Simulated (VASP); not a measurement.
# BaTe (Fm-3m) in VASP: further runs, part 2 of 2

VASP 6.6.1. The steps go on from the part before.

## Step 3: Single point, PBE

This run uses another cell than the first one, of 42.75 Å³/atom.

The input, INCAR:

```
SYSTEM = BaTe
PREC = Accurate
ENCUT = 520
EDIFF = 1E-7
ISMEAR = 0
SIGMA = 0.01
LREAL = .FALSE.
LASPH = .TRUE.
NELM = 60
ALGO = Normal
ISIF = 2
LWAVE = .FALSE.
LCHARG = .TRUE.
GGA = PE
LELF = .TRUE.
LVHAR = .TRUE.
NBANDS = 15
```

The input, KPOINTS:

```
regular mesh
0
G
  8 8 8
  0 0 0
```

The input, POSCAR:

```
BaTe
1.0
    0.0000000000      3.4965741529      3.4965741529
    3.4965741529      0.0000000000      3.4965741529
    3.4965741529      3.4965741529      0.0000000000
Ba Te
1 1
Direct
    0.0000000000      0.0000000000      0.0000000000
    0.5000000000      0.5000000000      0.5000000000
```

Potentials or basis: VASP PAW PBE potentials, release 64 (Ba_sv, Te).

Command:

```bash
cat potpaw_PBE.64/Ba_sv/POTCAR potpaw_PBE.64/Te/POTCAR > POTCAR
mpirun -np 1 vasp_std > vasp.out
```

OUTCAR:

```text
SYSTEM = BaTe
   PREC = Accurate
   ENCUT = 520
   EDIFF = 1E-7
   ISMEAR = 0
   LREAL = .FALSE.
   LASPH = .TRUE.
   NELM = 60
   ISIF = 2
   GGA = PE

 ion  position               nearest neighbor table
   1  0.000  0.000  0.000-   2 3.50   2 3.50   2 3.50   2 3.50   2 3.50   2 3.50
   2  0.500  0.500  0.500-   1 3.50   1 3.50   1 3.50   1 3.50   1 3.50   1 3.50

  LATTYP: Found a face centered cubic cell.
 ALAT       =     6.9931483058

  Lattice vectors:

 A1 = (   0.0000000000,   3.4965741529,   3.4965741529)
 A2 = (   3.4965741529,   0.0000000000,   3.4965741529)
 A3 = (   3.4965741529,   3.4965741529,   0.0000000000)

Analysis of symmetry for initial positions (statically):
=====================================================================
 Subroutine PRICEL returns:
 Original cell was already a primitive cell.

 Routine SETGRP: Setting up the symmetry group for a
 face centered cubic supercell.

 Subroutine GETGRP returns: Found 48 space group operations
[... 9 lines left out ...]

 Routine SETGRP: Setting up the symmetry group for a
 face centered cubic supercell.

 Subroutine GETGRP returns: Found 48 space group operations
[... 11 lines left out ...]
                                     Primitive cell

  volume of cell :      85.4984

  direct lattice vectors                    reciprocal lattice vectors
     0.000000000  3.496574153  3.496574153    -0.142997110  0.142997110  0.142997110
     3.496574153  0.000000000  3.496574153     0.142997110 -0.142997110  0.142997110
     3.496574153  3.496574153  0.000000000     0.142997110  0.142997110 -0.142997110

  length of vectors
     4.944902589  4.944902589  4.944902589     0.247678260  0.247678260  0.247678260

  position of ions in fractional coordinates (direct lattice)
[... 8 lines left out ...]
----------------------------------------------------------------------------------------

 KPOINTS: regular mesh

Automatic generation of k-mesh.
 Grid dimensions read from file:
 generate k-points for:    8    8    8

 Generating k-lattice:

  Cartesian coordinates                     Fractional coordinates (reciprocal lattice)
    -0.017874639  0.017874639  0.017874639     0.125000000  0.000000000  0.000000000
[... 85 lines left out ...]
   LHFCALC =     F    Hartree Fock is set to
   AEXX    =    0.0000 exact exchange contribution
   IVDW    =     0    specifies the selected vdW correction
   LEPSILON=     F    determine dielectric tensor
   LRPA    =     F    only Hartree local field effects (RPA)
 non-spin polarized calculation
 Gauss-broadening in eV      SIGMA  =   0.01
  energy-cutoff  :      520.00
  volume of cell :       85.50
 maximum number of plane-waves:      2332
 NGX is ok and might be reduce to    40
   NGX = 19   NGY = 19   NGZ = 19

 number of electron      15.9999999 magnetization

 Free energy of the ion-electron system (eV)
  ---------------------------------------------------
  ext. energy  EPLUGINS =         0.00000000
  ---------------------------------------------------
  free energy    TOTEN  =        -8.61585674 eV

  energy without entropy =       -8.61585674  energy(sigma->0) =       -8.61585674

 E-fermi :   2.4369     XC(G=0):  -8.2579

 val. band max:        2.2953858911   @ k =   0.0000   0.0000   0.0000
 cond. band min:       3.8082366343   @ k =   0.5000   0.5000   0.0000
 fundamental gap:      1.5128507432
 Fermi energy:         2.4369309319

 k-point     1 :       0.0000    0.0000    0.0000
  band No.  band energies     occupation
      1     -24.7161      2.00000
      2      -9.8690      2.00000
      3      -9.8690      2.00000
      4      -9.8690      2.00000
      5      -7.2528      2.00000
      6       2.2954      2.00000
      7       2.2954      2.00000
      8       2.2954      2.00000
      9       5.2175      0.00000
     10       5.2202      0.00000
     11       5.2202      0.00000
     12       5.2202      0.00000
     13       5.8400      0.00000
     14       5.8400      0.00000
[... 401 lines left out ...]
      2     -10.2002      2.00000
      3      -9.9499      2.00000
      4      -9.9084      2.00000
      5      -6.6741      2.00000
      6       0.4674      2.00000
      7       1.2577      2.00000
      8       1.2853      2.00000
      9       5.9915      0.00000
     10       6.2640      0.00000
     11       7.5115      0.00000
     12       7.7794      0.00000
     13       8.2708      0.00000
     14       9.1213      0.00000
     15      10.3712      0.00000

 [... further k-points ...]
[... 5 lines left out ...]
  --------------------------------------------------------------------------------------
  -------------------------------------------------------------------------------------
  Total        0.6757079      0.6757079      0.6757079      0.0000000      0.0000000     -0.0000000
  in kB       12.6622646     12.6622646     12.6622646      0.0000000      0.0000000     -0.0000000
  external PRESSURE =      12.6622646 kB  Pullay stress =       0.0000000 kB

 VOLUME and BASIS-vectors are now :
 -----------------------------------------------------------------------------
  energy-cutoff  :      520.00
  volume of cell :       85.50
      direct lattice vectors                 reciprocal lattice vectors
     0.000000000  3.496574153  3.496574153    -0.142997110  0.142997110  0.142997110
     3.496574153  0.000000000  3.496574153     0.142997110 -0.142997110  0.142997110
     3.496574153  3.496574153  0.000000000     0.142997110  0.142997110 -0.142997110

 POSITION                                       TOTAL-FORCE (eV/Angst)
 -----------------------------------------------------------------------------------
      0.00000      0.00000      0.00000        -0.000000      0.000000      0.000000
      3.49657      3.49657      3.49657         0.000000     -0.000000     -0.000000
 -----------------------------------------------------------------------------------
    total drift:                                0.000000     -0.000000     -0.000000

  FREE ENERGIE OF THE ION-ELECTRON SYSTEM (eV)
  ---------------------------------------------------
  free  energy   TOTEN  =        -8.6158567442 eV

  energy  without entropy=       -8.6158567442  energy(sigma->0) =       -8.61585674
```

Wall time 38 s (1 thread of Intel Xeon 6975P-C (Granite Rapids), shared host); peak memory 0.25 GiB.

Results:

- Free energy: -8.6159 eV
- Pressure: 1.3 GPa
- Band gap on the k mesh: 1.51 eV (least direct gap 1.90 eV)

Caveat: spin-orbit coupling is left out, which moves the levels of the heavy elements.

## Step 4: Single point, PBE

This run uses another cell than the first one, of 45.39 Å³/atom.

The input, INCAR:

```
PREC     = Accurate       # precision mode
ENCUT    = 520            # plane-wave cutoff, eV
EDIFF    = 1E-6           # SCF threshold, eV
ISMEAR   = 0              # smearing method
SIGMA    = 0.01           # smearing width, eV
LREAL    = F              # projectors in reciprocal space
LASPH    = T              # aspherical terms in the spheres
NELM     = 80             # most SCF steps
ALGO     = Normal         # electronic algorithm
ISIF     = 2              # what is computed and relaxed
LWAVE    = F              # write WAVECAR
LCHARG   = F              # write CHGCAR
GGA      = PE             # functional
NBANDS   = 15             # bands
```

The input, KPOINTS:

```
Automatic mesh
0
Gamma
  8 8 8
```

The input, POSCAR:

```
BaTe
1.0
    0.0000000000      3.5672310511      3.5672310511
    3.5672310511      0.0000000000      3.5672310511
    3.5672310511      3.5672310511      0.0000000000
Ba Te
1 1
Direct
    0.0000000000      0.0000000000      0.0000000000
    0.5000000000      0.5000000000      0.5000000000
```

Command:

```bash
cat potpaw_PBE.64/Ba_sv/POTCAR potpaw_PBE.64/Te/POTCAR > POTCAR
mpirun -np 1 vasp_std > vasp.out
```

Wall time 32 s (1 thread of Intel Xeon 6975P-C (Granite Rapids), shared host); peak memory 0.25 GiB.

Results (log left out):

```
Free energy            : -8.6267 eV
Pressure               : -0.5 GPa
Band gap on the k mesh : 1.64 eV (least direct gap 2.02 eV)
```

Levels at points of the mesh, in eV from the valence-band top:
| k point | band 5 | band 6 | band 7 | band 8 | band 9 | band 10 | band 11 | band 12 |
| --- | --- | --- | --- | --- | --- | --- | --- | --- |
| (0.00, 0.00, 0.00) | -9.42 | 0.00 | 0.00 | 0.00 | 2.69 | 2.95 | 2.95 | 2.95 |
| (0.50, 0.00, 0.00) | -8.83 | -2.08 | -1.02 | -1.02 | 4.11 | 4.62 | 4.76 | 4.76 |
| (0.50, 0.50, 0.00) | -9.23 | -1.11 | -0.38 | -0.38 | 1.64 | 4.33 | 4.40 | 5.34 |

Caveat: spin-orbit coupling is left out, which moves the levels of the heavy elements.

## Step 5: The runs side by side

```csv
cell,gap on the mesh (eV),pressure (GPa)
"a = 4.893 Å, angles 60.0°, 2 atoms",1.44,2.4
"a = 4.945 Å, angles 60.0°, 2 atoms",1.51,1.3
"a = 5.045 Å, angles 60.0°, 2 atoms",1.64,-0.5
```

Alike in all rows: task single point; level PBE; potentials or basis VASP PAW PBE potentials, release 64 (Ba_sv, Te); no spin polarisation; k mesh 8 × 8 × 8; cutoff (eV) 520; smearing gaussian 0.01 eV.

Caveats: spin-orbit coupling is left out, which moves the levels of the heavy elements.

Absolute energies hang on the potentials; compare differences alone.
